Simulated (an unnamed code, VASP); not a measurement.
# SiC in two plane-wave programs, part 2 of 2

Aim: how closely do two programs agree when they are given the same cell, functional and k mesh?

VASP 6.6.1 and the unnamed code.

So far: Starting point; VASP: single point, r2SCAN.

**3. The unnamed code: single point, r2SCAN**

Level of this step: the unnamed code beside VASP: Kohn-Sham DFT, plane waves, r2SCAN (unnamed code).

The unnamed code runs on its default PAW (the set named soft_2) files.

The same cell, functional, mesh and smearing now go to the unnamed code, which takes its cutoff from its data sets.

Input file input.yaml:

```yaml
crystal:
  lattice:
    - [9.2270824491, 0.0, 0.0]
    - [-4.6135412244, 7.9908878037, 0.0]
    - [0.0, 0.0, 10.07064648]
  atoms:
    - { symbol: Si, position: [0.0, 0.0, 0.18789438] }
    - { symbol: Si, position: [0.0, 0.3333333333, 0.18789438] }
    - { symbol: Si, position: [0.0, 0.6666666667, 0.18789438] }
    - { symbol: Si, position: [0.3333333333, 0.0, 0.18789438] }
    - { symbol: Si, position: [0.3333333333, 0.3333333333, 0.18789438] }
    - { symbol: Si, position: [0.3333333333, 0.6666666667, 0.18789438] }
    - { symbol: Si, position: [0.6666666667, 0.0, 0.18789438] }
    - { symbol: Si, position: [0.6666666667, 0.3333333333, 0.18789438] }
    - { symbol: Si, position: [0.6666666667, 0.6666666667, 0.18789438] }
    - { symbol: Si, position: [0.0, 0.0, 0.68789438] }
    - { symbol: Si, position: [0.0, 0.3333333333, 0.68789438] }
    - { symbol: Si, position: [0.0, 0.6666666667, 0.68789438] }
    - { symbol: Si, position: [0.3333333333, 0.0, 0.68789438] }
    - { symbol: Si, position: [0.3333333333, 0.3333333333, 0.68789438] }
    - { symbol: Si, position: [0.3333333333, 0.6666666667, 0.68789438] }
    - { symbol: Si, position: [0.6666666667, 0.0, 0.68789438] }
    - { symbol: Si, position: [0.6666666667, 0.3333333333, 0.68789438] }
    - { symbol: Si, position: [0.6666666667, 0.6666666667, 0.68789438] }
    - { symbol: Si, position: [0.1111111111, 0.2222222222, 0.43784198] }
    - { symbol: Si, position: [0.1111111111, 0.5555555556, 0.43784198] }
    - { symbol: Si, position: [0.1111111111, 0.8888888889, 0.43784198] }
    - { symbol: Si, position: [0.4444444444, 0.2222222222, 0.43784198] }
    - { symbol: Si, position: [0.4444444444, 0.5555555556, 0.43784198] }
    - { symbol: Si, position: [0.4444444444, 0.8888888889, 0.43784198] }
    - { symbol: Si, position: [0.7777777778, 0.2222222222, 0.43784198] }
    - { symbol: Si, position: [0.7777777778, 0.5555555556, 0.43784198] }
    - { symbol: Si, position: [0.7777777778, 0.8888888889, 0.43784198] }
    - { symbol: Si, position: [0.2222222222, 0.1111111111, 0.93784198] }
    - { symbol: Si, position: [0.2222222222, 0.4444444444, 0.93784198] }
    - { symbol: Si, position: [0.2222222222, 0.7777777778, 0.93784198] }
    - { symbol: Si, position: [0.5555555556, 0.1111111111, 0.93784198] }
    - { symbol: Si, position: [0.5555555556, 0.4444444444, 0.93784198] }
    - { symbol: Si, position: [0.5555555556, 0.7777777778, 0.93784198] }
    - { symbol: Si, position: [0.8888888889, 0.1111111111, 0.93784198] }
    - { symbol: Si, position: [0.8888888889, 0.4444444444, 0.93784198] }
    - { symbol: Si, position: [0.8888888889, 0.7777777778, 0.93784198] }
    - { symbol: C, position: [0.0, 0.0, 0.00046005] }
    - { symbol: C, position: [0.0, 0.3333333333, 0.00046005] }
    - { symbol: C, position: [0.0, 0.6666666667, 0.00046005] }
    - { symbol: C, position: [0.3333333333, 0.0, 0.00046005] }
    - { symbol: C, position: [0.3333333333, 0.3333333333, 0.00046005] }
    - { symbol: C, position: [0.3333333333, 0.6666666667, 0.00046005] }
    - { symbol: C, position: [0.6666666667, 0.0, 0.00046005] }
    - { symbol: C, position: [0.6666666667, 0.3333333333, 0.00046005] }
    - { symbol: C, position: [0.6666666667, 0.6666666667, 0.00046005] }
    - { symbol: C, position: [0.0, 0.0, 0.50046005] }
    - { symbol: C, position: [0.0, 0.3333333333, 0.50046005] }
    - { symbol: C, position: [0.0, 0.6666666667, 0.50046005] }
    - { symbol: C, position: [0.3333333333, 0.0, 0.50046005] }
    - { symbol: C, position: [0.3333333333, 0.3333333333, 0.50046005] }
    - { symbol: C, position: [0.3333333333, 0.6666666667, 0.50046005] }
    - { symbol: C, position: [0.6666666667, 0.0, 0.50046005] }
    - { symbol: C, position: [0.6666666667, 0.3333333333, 0.50046005] }
    - { symbol: C, position: [0.6666666667, 0.6666666667, 0.50046005] }
    - { symbol: C, position: [0.1111111111, 0.2222222222, 0.24980259] }
    - { symbol: C, position: [0.1111111111, 0.5555555556, 0.24980259] }
    - { symbol: C, position: [0.1111111111, 0.8888888889, 0.24980259] }
    - { symbol: C, position: [0.4444444444, 0.2222222222, 0.24980259] }
    - { symbol: C, position: [0.4444444444, 0.5555555556, 0.24980259] }
    - { symbol: C, position: [0.4444444444, 0.8888888889, 0.24980259] }
    - { symbol: C, position: [0.7777777778, 0.2222222222, 0.24980259] }
    - { symbol: C, position: [0.7777777778, 0.5555555556, 0.24980259] }
    - { symbol: C, position: [0.7777777778, 0.8888888889, 0.24980259] }
    - { symbol: C, position: [0.2222222222, 0.1111111111, 0.74980259] }
    - { symbol: C, position: [0.2222222222, 0.4444444444, 0.74980259] }
    - { symbol: C, position: [0.2222222222, 0.7777777778, 0.74980259] }
    - { symbol: C, position: [0.5555555556, 0.1111111111, 0.74980259] }
    - { symbol: C, position: [0.5555555556, 0.4444444444, 0.74980259] }
    - { symbol: C, position: [0.5555555556, 0.7777777778, 0.74980259] }
    - { symbol: C, position: [0.8888888889, 0.1111111111, 0.74980259] }
    - { symbol: C, position: [0.8888888889, 0.4444444444, 0.74980259] }
    - { symbol: C, position: [0.8888888889, 0.7777777778, 0.74980259] }
hamiltonian:
  xc: r2scan
  pseudopotentials: { kind: paw }
kpoints:
  mp_grid: { grid: [2, 2, 2] }
scf:
  occupations: { method: gaussian, width: 0.05 }
  n_extra_bands: 22
output:
  forces: true
  stress: true
  eigenvalues: true
  write_density: true
  write_potential: true
  elf: true
  volumetric_format: npy
```

Launch:

```bash
$ dft run input.yaml --threads 16 --pin off --max-ram 36864MiB --backend cpu --events-out ev --progress --plain --runs-dir out
```

Numbers of over 12 decimals in the logs are rounded to 6 here.

Output:

```text
scf.n_extra_bands = 22 over 144 filled bands (N_el = 288.0): the run solves 166 bands
Engine: dft, x86_64-unknown-linux-gnu
Pseudopotentials: kind: paw
Pseudopotential: Si, paw, valence charge 4, recommended cutoff 500 eV (meta_gga), Si.paw
Pseudopotential: C, paw, valence charge 4, recommended cutoff 500 eV (meta_gga), C.paw
Functional definition: r2SCAN
  parameter k0 = 0.174
  parameter k1 = 0.065
  parameter a1 = 4.9479
  exchange = r2scan_x(k0 = k0, k1 = k1, a1 = a1)
  correlation = r2scan_c
Crystal: 72 atoms, lattice volume = 742.535 Å³
Basis set: ecut = 500 eV, 18865 PW (Γ), exchange–correlation on 288×288×300 points (64 copies of the dense FFT grid, shifted against one another)
Bands: 166, of which v1, the nominal top of the filled ones, is band 144 counted from 1 (143 counted from 0)
Symmetry: 108 space group operations
Space group: P63mc (ITA 186), of the structure as read, at distance tolerance 9.1e-5 Å
k-points: 4 of 8
Non-local potential: Si, projectors of the file, l = 0: 2, l = 1: 2, l = 2: 2
Non-local potential: C, projectors of the file, l = 0: 2, l = 1: 2, l = 2: 1
PAW form: soft (Blöchl's): semilocal exchange-correlation on the pseudo side does not see the compensation charge
PAW frozen core: Si, regenerated for the run's functional (the file was generated under x = pbe(κ = 0.804, μ = 0.219515), c = pbe(β = 0.066725))
PAW frozen core: C, regenerated for the run's functional (the file was generated under x = pbe(κ = 0.804, μ = 0.219515), c = pbe(β = 0.066725))
PAW one-centre angular grid: Si, 302 points (default); XC on 160 Gauss nodes
PAW one-centre angular grid: C, 302 points (default); XC on 239 of its mesh's 2573 points in the sphere
Initial density: superposition of atomic densities (neutral atoms: chi_scale 0, normalization atom), corrected by the library's trained network
Initial wavefunctions: pseudopotential atomic-orbital guess
Functional: x = r2scan, c = r2scan; τ floored in thin density (d = 2e-4 eV/Å³)
SCF iter   1: F=—  HF=-32086.227819 eV  |F-HF|=—  |Δ(HF+E_count)|=         —  Δρ=5.92e-3  dr2=1.79e-1  dr2_τ=7.07e0  ethr=1.77e-3  ⟨swp⟩=8.2  Hψ=3398  notcnv=0  defer=3
preconditioner: auto → Resta (q_TF=auto, 2.330 Å⁻¹)  ε∞=5.6  [insulator: Δε(μ)=2.541 eV  Ē_g=10.810 eV  σ=0.050 eV  W_gap=1.00  n_scr=156 (ndim 8)  ℏωp=23.1 eV  f_vac=0.000  D(μ)=0.00/eV (n_scr^D=0)  ε∞_Penn≈5.6]
SCF iter   2: F=—  HF=-32087.853371 eV  |F-HF|=—  |Δ(HF+E_count)|=    1.63e0  Δρ=4.68e-3  dr2=1.13e-1  dr2_τ=1.39e-3  ethr=6.22e-5  ⟨swp⟩=2.0  Hψ=1387  notcnv=0  defer=45
SCF iter   3: F=—  HF=-32087.837714 eV  |F-HF|=—  |Δ(HF+E_count)|=   1.57e-2  Δρ=9.20e-4  dr2=6.14e-3  dr2_τ=9.52e-4  ethr=3.92e-5  ⟨swp⟩=2.0  Hψ=1230  notcnv=0  defer=45
SCF iter   4: F=—  HF=-32087.839120 eV  |F-HF|=—  |Δ(HF+E_count)|=   1.41e-3  Δρ=3.87e-4  dr2=9.86e-4  dr2_τ=3.55e-5  ethr=2.13e-6  ⟨swp⟩=3.0  Hψ=1195  notcnv=0  defer=45
SCF iter   5: F=—  HF=-32087.839074 eV  |F-HF|=—  |Δ(HF+E_count)|=   4.55e-5  Δρ=6.65e-5  dr2=2.22e-5  dr2_τ=9.02e-7  ethr=3.42e-7  ⟨swp⟩=2.0  Hψ=1051  notcnv=0  defer=45
SCF iter   6: F=—  HF=-32087.838621 eV  |F-HF|=—  |Δ(HF+E_count)|=   4.53e-4  Δρ=1.47e-5  dr2=1.53e-6  dr2_τ=1.65e-7  ethr=7.71e-9  ⟨swp⟩=2.0  Hψ=1195  notcnv=0  defer=45
SCF iter   7: F=—  HF=-32087.838622 eV  |F-HF|=—  |Δ(HF+E_count)|=   2.39e-7  Δρ=3.69e-6  dr2=1.07e-7  dr2_τ=4.92e-9  ethr=5.32e-10  ⟨swp⟩=2.0  Hψ=1195  notcnv=0  defer=45
SCF iter   8: F=-32087.838622 eV  HF=-32087.838622 eV  |F-HF|=8.26e-10  |Δ(HF+E_count)|=   4.58e-9  Δρ=9.51e-7  dr2=6.49e-9  dr2_τ=2.15e-10  ethr=3.47e-11  ⟨swp⟩=17.2  Hψ=5257  notcnv=0
SCF 1 converged in 8 iterations: F = -32087.838622 eV  dr2 = 6.49e-9
  greatest PAW one-centre occupation: 0.659 electrons in one spin orbital (limit 2), on the C atom at site 71 (counted from 0), in its partial waves of l = 0
SCF converged after 8 iterations
Free energy (F): -32087.838622 eV
Harris-Foulkes:  -32087.838622 eV  (|F-HF|=8.26e-10)
Internal energy: -32087.838622 eV  (E = F + TS)
E sigma→0 (E₀):  -32087.838622 eV
Fermi energy:    10.773464 eV
--- Per-component energies (eV) ---
  E_band       = 926.951711
  E_kinetic    = 4903.259616
  E_local      = -3739.999519  (includes V_loc(G=0)·N_el)
  E_nonlocal   = 1813.459719
  E_hartree    = 1176.465783
  E_xc         = -3650.823888
  E_vxc        = -4273.705549  (∫ρ·V_xc dr)
  E_paw        = -22330.865394  (= ΣΔE_a)
  E_vpaw       = -329.569202  (= ΣTr[D̂ρ^β])
  E_aug_tail   = 0.000294  (compensation charges beyond the density's cutoff)
  E_vtau       = 200.578447  (kinetic-family band-sum trace: ∫τ·v_τ [+ j·A + Jᵃ·Aᵃ] dr)
  E_ewald      = -10255.691791
  E_core_change = -3.643442  (= ΣΔE_core)
  E_smearing   = -0.000000  (= −TS)
  E_closure    = 0.000000  (closes the sum)
  Σ components = -32087.838622   (vs F -32087.838622, Δ=0.00e0)
--- Forces (eV/Å), atoms counted from 1 ---
  atom   1  Si     0.00000000    -0.00000000     0.00359261
  atom   2  Si     0.00000000    -0.00000000     0.00359261
  atom   3  Si     0.00000000     0.00000000     0.00359261
  atom   4  Si     0.00000000    -0.00000000     0.00359261
  atom   5  Si     0.00000000    -0.00000000     0.00359261
  atom   6  Si     0.00000000    -0.00000000     0.00359261
  atom   7  Si     0.00000000    -0.00000000     0.00359261
  atom   8  Si     0.00000000    -0.00000000     0.00359261
  atom   9  Si     0.00000000     0.00000000     0.00359261
  atom  10  Si    -0.00000000     0.00000000     0.00359261
  atom  11  Si    -0.00000000     0.00000000     0.00359261
  atom  12  Si     0.00000000     0.00000000     0.00359261
  atom  13  Si     0.00000000    -0.00000000     0.00359261
  atom  14  Si    -0.00000000     0.00000000     0.00359261
  atom  15  Si    -0.00000000    -0.00000000     0.00359261
  atom  16  Si    -0.00000000     0.00000000     0.00359261
  atom  17  Si    -0.00000000     0.00000000     0.00359261
  atom  18  Si     0.00000000     0.00000000     0.00359261
  atom  19  Si    -0.00000000     0.00000000     0.00356422
  atom  20  Si    -0.00000000    -0.00000000     0.00356422
  atom  21  Si    -0.00000000     0.00000000     0.00356422
  atom  22  Si    -0.00000000     0.00000000     0.00356422
  atom  23  Si    -0.00000000     0.00000000     0.00356422
  atom  24  Si    -0.00000000     0.00000000     0.00356422
[...]
atom  65  C      0.00000000    -0.00000000    -0.00529896
  atom  66  C      0.00000000    -0.00000000    -0.00529896
  atom  67  C      0.00000000    -0.00000000    -0.00529896
  atom  68  C     -0.00000000    -0.00000000    -0.00529896
  atom  69  C      0.00000000    -0.00000000    -0.00529896
  atom  70  C      0.00000000    -0.00000000    -0.00529896
  atom  71  C     -0.00000000    -0.00000000    -0.00529896
  atom  72  C     -0.00000000    -0.00000000    -0.00529896
  max |Σ_I F_I| component: 9.33e-5 eV/Å
--- Stress (GPa, compression-positive) ---
        0.476456      -0.000000       0.000000
        0.000000       0.476456      -0.000000
        0.000000      -0.000000       0.320915
  P = ⅓ Tr σ = 0.4246 GPa (4.246 kbar)
--- Band table (eV) ---
  k-point 0: bands = [... 140 lower, 8.8632, 9.4245, 9.4752, 9.4752, 12.9122, 12.9122, 12.9122, 12.9122, ... 18 higher]
  k-point 1: bands = [... 140 lower, 9.2590, 9.2590, 9.2590, 9.2590, 13.1240, 13.1240, 13.1240, 13.1240, ... 18 higher]
  k-point 2: bands = [... 140 lower, 9.0782, 9.0782, 9.2163, 9.2163, 12.0722, 12.2368, 13.2039, 13.2039, ... 18 higher]
  k-point 3: bands = [... 140 lower, 8.8914, 8.8914, 8.8914, 8.8914, 12.5164, 12.5164, 13.6417, 13.6417, ... 18 higher]
```

Wall time 6 s (16 threads of Intel Xeon 6975P-C (Granite Rapids), shared host); peak memory 5.3 GiB; 66 s of CPU time.

Reading the cycles: dr2 is the Hartree energy of the density residual (eV), the measure of convergence; HF is the Harris–Foulkes estimate of the energy, which meets the free energy F at convergence.

The run ends at a pressure of 0.42 GPa, with forces up to 0.0053 eV/Å.

**4. Differences**

Known differences besides the PAW data sets themselves: VASP keeps PBE cores, the unnamed code makes them for the functional; the cutoff is 500 eV in the unnamed code and 400 eV in VASP (PREC = Accurate, projectors in real space). Total energies have different zeros and are not compared.

Compared:

```tsv
quantity	unnamed code	VASP	difference
pressure (GPa)	0.42	-0.72	+1.15
gap on the k mesh (eV)	2.597	2.605	-0.008
```

At this near-relaxed geometry the largest component of a force difference is 2 meV/Å.

**5. What moves the difference**

The difference is large enough to ask for its cause, so further runs change the set-up of one program at a time, as the table lists.

```tsv
run	difference in pressure (GPa)
as above	1.1
cores kept as stored, as VASP does	0.79
The unnamed code's larger PAW set (cutoff 800 eV)	1.3
norm-conserving potentials (cutoff 1200 eV)	1.1
```

Wall times of the further runs, in the table's order: the unnamed code 4.8 s, the unnamed code 13 s and the unnamed code 22 s, on 16 threads of Intel Xeon 6975P-C (Granite Rapids), shared host.

**6. Results**

```yaml
difference_in_pressure_single_point_r2scan: 1.1 GPa
```

**Reading.** The difference in pressure is 1.1 GPa (single point, r2SCAN), beyond the 1 GPa picked in this series as the mark of a large difference. For single point, r2SCAN: cores kept as stored, as VASP does cuts the difference in pressure from 1.1 to 0.79 GPa; whether that points to the cause isn't shown, since only the unnamed code's side was varied. Differences of this kind measure data sets and numerical settings, not the functional's error against experiment.

[Lines on the potential files, build, host, timing and source positions are cut from VASP's logs without a mark.]

[Logs are printed without paths, hosts, clocks, repeated set-up lines and the standing remarks that a program may print on its own settings, such as how far it seeks lower states.]

[Hosts, paths, dates, database ids (printed as entryN), source tags and the programs' standing remarks are cut or masked in the printed files.]
